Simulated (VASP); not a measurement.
# Ba2NCl (R-3m) in VASP: single point with r2SCAN

Aim: the single point of Ba2NCl with r2SCAN.

All numbers are computed with VASP 6.6.1; they aren't measurements. Logs are shortened: lines on timing, memory, paths and dates and some standing lists are left out, and cuts for length are marked.

### 1 The cell of the first run

It takes space group R-3m (No. 166, trigonal). The conventional cell has a = 4.102 Å, b = 4.102 Å, c = 22.896 Å, α = 90.00°, β = 90.00°, γ = 120.00°. Ba (site symmetry 3m) has 3 N at 2.79 Å and 3 Cl at 3.33 Å and 3 Ba at 3.78 Å within 3.8 Å. N (site symmetry -3m) has 6 Ba at 2.79 Å within 3.7 Å. Within 4.5 Å of Cl (site symmetry -3m) lie 6 Ba at 3.33 Å and 6 Cl at 4.10 Å and 6 N at 4.49 Å.

### 2 Single point, r2SCAN

Contents of POSCAR:

```
Ba2NCl
1.0
    2.0507632125      1.1840086761      7.6320154478
   -2.0507632125      1.1840086761      7.6320154478
    0.0000000000     -2.3680174022      7.6320154401
Ba N Cl
2 1 1
Direct
    0.2310043703      0.2310043703      0.2310043703
    0.7689956297      0.7689956297      0.7689956297
    0.5000000000      0.5000000000      0.5000000000
    1.0000000000      0.0000000000      0.0000000000
```

Contents of INCAR.step1:

```
SYSTEM = Ba2NCl
PREC = Accurate
ENCUT = 520
ISMEAR = -1
SIGMA = 0.01
LREAL = .FALSE.
LASPH = .TRUE.
NELM = 80
NBANDS = 24
GGA = PE
ALGO = Normal
EDIFF = 1E-4
LWAVE = .TRUE.
LCHARG = .FALSE.
```

Contents of INCAR.step2:

```
SYSTEM = Ba2NCl
PREC = Accurate
ENCUT = 520
EDIFF = 1E-6
ISMEAR = -1
SIGMA = 0.01
LREAL = .FALSE.
LASPH = .TRUE.
NELM = 80
ALGO = Normal
ISIF = 2
LWAVE = .FALSE.
LCHARG = .FALSE.
METAGGA = R2SCAN
LMIXTAU = .TRUE.
NBANDS = 24
ISTART = 1
```

Contents of KPOINTS:

```
regular mesh
0
G
  8 8 8
  0 0 0
```

Potentials or basis: VASP PAW PBE potentials, release 64 (Ba_sv, N, Cl).

Run with:

```bash
> cat potpaw_PBE.64/Ba_sv/POTCAR potpaw_PBE.64/N/POTCAR potpaw_PBE.64/Cl/POTCAR > POTCAR
> cp INCAR.step1 INCAR
> mpirun -np 1 vasp_std > vasp.out
> cp INCAR.step2 INCAR
> mpirun -np 1 vasp_std > vasp.out
```

OUTCAR:

```text
SYSTEM = Ba2NCl
   PREC = Accurate
   ENCUT = 520
   EDIFF = 1E-6
   ISMEAR = -1
   LREAL = .FALSE.
   LASPH = .TRUE.
   NELM = 80
   ISIF = 2
   METAGGA = R2SCAN
   ISTART = 1

 ion  position               nearest neighbor table
   1  0.231  0.231  0.231-   3 2.79   3 2.79   3 2.79   4 3.33   4 3.33   4 3.33   2 3.78   2 3.78
                             2 3.78
   2  0.769  0.769  0.769-   3 2.79   3 2.79   3 2.79   4 3.33   4 3.33   4 3.33   1 3.78   1 3.78
                             1 3.78
   3  0.500  0.500  0.500-   1 2.79   1 2.79   2 2.79   2 2.79   1 2.79   2 2.79
   4  0.000  0.000  0.000-   2 3.33   2 3.33   1 3.33   1 3.33   2 3.33   1 3.33

  LATTYP: Found a trigonal (rhomboedric) cell.
 ALAT       =     7.9909427538
 COS(alpha) =     0.8682759748

  Lattice vectors:

 A1 = (   2.0507632125,   1.1840086761,   7.6320154478)
 A2 = (  -2.0507632125,   1.1840086761,   7.6320154478)
 A3 = (   0.0000000000,  -2.3680174022,   7.6320154401)

Analysis of symmetry for initial positions (statically):
=====================================================================
 Subroutine PRICEL returns:
 Original cell was already a primitive cell.

 Routine SETGRP: Setting up the symmetry group for a
 trigonal (rhombohedral) supercell.

 Subroutine GETGRP returns: Found 12 space group operations
 (whereof 12 operations were pure point group operations)
 out of a pool of 12 trial point group operations.

The static configuration has the point symmetry D_3d.

Analysis of symmetry for dynamics (positions and initial velocities):
=====================================================================
 Subroutine PRICEL returns:
 Original cell was already a primitive cell.

 Routine SETGRP: Setting up the symmetry group for a
 trigonal (rhombohedral) supercell.

 Subroutine GETGRP returns: Found 12 space group operations
 (whereof 12 operations were pure point group operations)
 out of a pool of 12 trial point group operations.

The dynamic configuration has the point symmetry D_3d.

 Subroutine INISYM returns: Found 12 space group operations
 (whereof 12 operations are pure point group operations),
 and found     1 'primitive' translations

----------------------------------------------------------------------------------------

                                     Primitive cell

  volume of cell :     111.1888

  direct lattice vectors                    reciprocal lattice vectors
     2.050763213  1.184008676  7.632015448     0.243811668  0.140764732  0.043675663
    -2.050763213  1.184008676  7.632015448    -0.243811668  0.140764732  0.043675663
     0.000000000 -2.368017402  7.632015440     0.000000000 -0.281529465  0.043675662

  length of vectors
     7.990942754  7.990942754  7.990942754     0.284897180  0.284897180  0.284897180

  position of ions in fractional coordinates (direct lattice)
     0.231004370  0.231004370  0.231004370
     0.768995630  0.768995630  0.768995630
     0.500000000  0.500000000  0.500000000
     0.000000000  0.000000000  0.000000000

  ion indices of the primitive-cell ions
   primitive index   ion index
                 1           1
                 2           2
                 3           3
                 4           4

----------------------------------------------------------------------------------------

 KPOINTS: regular mesh

Automatic generation of k-mesh.
 Grid dimensions read from file:
 generate k-points for:    8    8    8

 Generating k-lattice:

  Cartesian coordinates                     Fractional coordinates (reciprocal lattice)
     0.030476459  0.017595592  0.005459458     0.125000000  0.000000000  0.000000000
    -0.030476459  0.017595592  0.005459458     0.000000000  0.125000000  0.000000000
     0.000000000 -0.035191183  0.005459458     0.000000000  0.000000000  0.125000000

  Length of vectors
     0.035612147  0.035612147  0.035612147

  Shift w.r.t. Gamma in fractional coordinates (k-lattice)
     0.000000000  0.000000000  0.000000000

 Subroutine IBZKPT returns following result:
 ===========================================

 Found     65 irreducible k-points:

 Following reciprocal coordinates:
            Coordinates               Weight
  0.000000  0.000000  0.000000      1.000000
  0.125000 -0.000000  0.000000      6.000000
  0.250000 -0.000000  0.000000      6.000000
  0.375000 -0.000000  0.000000      6.000000
  0.500000 -0.000000  0.000000      3.000000
  0.125000  0.125000  0.000000      6.000000
[... 16 lines left out ...]
  0.250000  0.125000  0.125000      6.000000
  0.375000  0.125000  0.125000      6.000000
 [... further k-points ...]
   k-points           NKPTS =     65   k-points in BZ     NKDIM =     65   number of bands    NBANDS=     24
   number of dos      NEDOS =    301   number of ions     NIONS =      4
   total plane-waves  NPLWV = 216000
   dimension x,y,z NGX =    60 NGY =   60 NGZ =   60
   dimension x,y,z NGXF=   120 NGYF=  120 NGZF=  120
   ions per type =               2   1   1
   NGX,Y,Z   is equivalent  to a cutoff of  12.48, 12.48, 12.48 a.u.
   NGXF,Y,Z  is equivalent  to a cutoff of  24.97, 24.97, 24.97 a.u.
 SYSTEM =  Ba2NCl
   PREC   = accura    normal or accurate (medium, high low for compatibility)
   ISTART =      1    job   : 0-new  1-cont  2-samecut
   ICHARG =      0    charge: 1-file 2-atom 10-const
   ISPIN  =      1    spin polarized calculation?
   LNONCOLLINEAR =      F non collinear calculations
   LSORBIT =      F    spin-orbit coupling
   LASPH  =      T    aspherical Exc in radial PAW
   ENCUT  =  520.0 eV  38.22 Ry    6.18 a.u.  14.86 14.86 14.86*2*pi/ulx,y,z
   NELM   =     80;   NELMIN=  2; NELMDL=  0     # of ELM steps
   EDIFF  = 0.1E-05   stopping-criterion for ELM
   LREAL  =      F    real-space projection
   EDIFFG = 0.1E-04   stopping-criterion for IOM
   NSW    =      0    number of steps for IOM
   IBRION =     -1    ionic relax: 0-MD 1-quasi-New 2-CG
   NFREE  =      0    steps in history (QN), initial steepest desc. (CG)
   ISIF   =      2    stress and relaxation
   ISYM   =      2    0-nonsym 1-usesym 2-fastsym
   POTIM  = 0.5000    time-step for ionic-motion
   TEBEG  =    0.0;   TEEND  =   0.0 temperature during run
   PSTRESS=    0.0 pullay stress
   NELECT =      32.0000    total number of electrons
   NUPDOWN=      -1.0000    fix difference up-down
   EMIN   =  10.00;   EMAX   =-10.00  energy-range for DOS
   EFERMI =   0.00;   METHOD = LEGACY
   ISMEAR =    -1;   SIGMA  =   0.01  broadening in eV -4-tet -1-fermi 0-gaus
   EFERMI_NEDOS =   21; number of points for ismear=-14 and -15
   IALGO  =     38    algorithm
   IMIX   =      4    mixing-type and parameters
     AMIX     =   0.40;   BMIX     =  1.00
     AMIX_MAG =   1.60;   BMIX_MAG =  1.00
  volume/ion in A,a.u.               =      27.80       187.58
  Fermi-wavevector in a.u.,A,eV,Ry     =   1.080864  2.042537 15.895247  1.168268
  Thomas-Fermi vector in A             =   2.216866
   LORBIT       =      0    0 simple, 1 ext, 2 COOP (PROOUT), +10 PAW based schemes
   METAGGA = R2SCAN    functional components
   LHFCALC =     F    Hartree Fock is set to
   AEXX    =    0.0000 exact exchange contribution
   IVDW    =     0    specifies the selected vdW correction
   LEPSILON=     F    determine dielectric tensor
   LRPA    =     F    only Hartree local field effects (RPA)
 non-spin polarized calculation
  energy-cutoff  :      520.00
  volume of cell :      111.19
 maximum number of plane-waves:      3022
   NGX = 29   NGY = 29   NGZ = 29

 number of electron      32.0000001 magnetization

 Free energy of the ion-electron system (eV)
  ---------------------------------------------------
  ext. energy  EPLUGINS =         0.00000000
  ---------------------------------------------------
  free energy    TOTEN  =       -74.24650311 eV

  energy without entropy =      -74.24650311  energy(sigma->0) =      -74.24650311

 E-fermi :   2.8894     XC(G=0):  -9.3620

 val. band max:        2.6966755355   @ k =   0.5000   0.5000   0.0000
 cond. band min:       3.9678367152   @ k =   0.5000   0.5000   0.0000
 fundamental gap:      1.2711611797
 Fermi energy:         2.8894400923

 k-point     1 :       0.0000    0.0000    0.0000
  band No.  band energies     occupation
      1     -25.2784      2.00000
      2     -25.1104      2.00000
      3     -14.3267      2.00000
      4     -11.1043      2.00000
      5      -9.7316      2.00000
      6      -9.7228      2.00000
[... 16 lines left out ...]
     23       7.8243      0.00000
     24       8.6201      0.00000

 k-point     2 :       0.1250   -0.0000    0.0000
  band No.  band energies     occupation
      1     -25.2589      2.00000
      2     -25.1026      2.00000
      3     -14.2994      2.00000
      4     -11.1447      2.00000
      5      -9.9480      2.00000
      6      -9.7754      2.00000
[... 16 lines left out ...]
     23       7.8055      0.00000
     24       8.6077      0.00000

 k-point     3 :       0.2500   -0.0000    0.0000
  band No.  band energies     occupation
      1     -25.2092      2.00000
      2     -25.0858      2.00000
      3     -14.2370      2.00000
      4     -11.2390      2.00000
      5     -10.3076      2.00000
      6      -9.8839      2.00000
[... 16 lines left out ...]
     23       8.1305      0.00000
     24       9.0087      0.00000
[... 514 lines left out ...]
 k-point    23 :       0.2500    0.1250    0.1250
  band No.  band energies     occupation
      1     -25.2577      2.00000
      2     -25.1039      2.00000
      3     -14.2957      2.00000
      4     -11.1648      2.00000
      5      -9.9472      2.00000
      6      -9.7749      2.00000
[... 16 lines left out ...]
     23       7.7315      0.00000
     24       8.6608      0.00000

 k-point    24 :       0.3750    0.1250    0.1250
  band No.  band energies     occupation
      1     -25.2080      2.00000
      2     -25.0871      2.00000
      3     -14.2365      2.00000
      4     -11.2320      2.00000
      5     -10.3038      2.00000
      6      -9.8842      2.00000
[... 16 lines left out ...]
     23       8.1620      0.00000
     24       8.8131      0.00000

 [... further k-points ...]

------------------------ aborting loop because EDIFF is reached ----------------------------------------

  FORCE on cell =-STRESS in cart. coord.  units (eV):
  Direction    XX          YY          ZZ          XY          YZ          ZX
  --------------------------------------------------------------------------------------
  -------------------------------------------------------------------------------------
  Total        0.6104067      0.6104067      0.6046957      0.0000000      0.0000000      0.0000000
  in kB        8.7956715      8.7956715      8.7133786      0.0000000      0.0000000      0.0000000
  external PRESSURE =       8.7682405 kB  Pullay stress =       0.0000000 kB

 VOLUME and BASIS-vectors are now :
 -----------------------------------------------------------------------------
  energy-cutoff  :      520.00
  volume of cell :      111.19
      direct lattice vectors                 reciprocal lattice vectors
     2.050763213  1.184008676  7.632015448     0.243811668  0.140764732  0.043675663
    -2.050763213  1.184008676  7.632015448    -0.243811668  0.140764732  0.043675663
     0.000000000 -2.368017402  7.632015440     0.000000000 -0.281529465  0.043675662

 POSITION                                       TOTAL-FORCE (eV/Angst)
 -----------------------------------------------------------------------------------
      0.00000     -0.00000      5.28909         0.000000     -0.000000      0.157898
      0.00000     -0.00000     17.60696         0.000000      0.000000     -0.157898
      0.00000     -0.00000     11.44802         0.000000     -0.000000      0.000000
      0.00000      0.00000      0.00000         0.000000     -0.000000      0.000000
 -----------------------------------------------------------------------------------
    total drift:                               -0.000000     -0.000000     -0.000000

  FREE ENERGIE OF THE ION-ELECTRON SYSTEM (eV)
  ---------------------------------------------------
  free  energy   TOTEN  =       -74.2465031123 eV

  energy  without entropy=      -74.2465031123  energy(sigma->0) =      -74.24650311
```

Run time: 14 min. Hardware: 1 thread of Intel Xeon 6975P-C (Granite Rapids), shared host; peak memory 0.62 GiB.

Results:

```
Free energy            : -74.2465 eV
Pressure               : 0.9 GPa
Largest force          : 0.158 eV/Å
Band gap on the k mesh : 1.27 eV
```

Forces on the atoms (eV/Å):
```
Ba   0.000  0.000  0.158
Ba   0.000  0.000 -0.158
N    0.000  0.000  0.000
Cl   0.000  0.000  0.000
```

Caveat: the PAW data sets were made with another functional, which shifts forces and pressure a little; spin-orbit coupling is left out, which moves the levels of the heavy elements. A k mesh can miss the band edges.
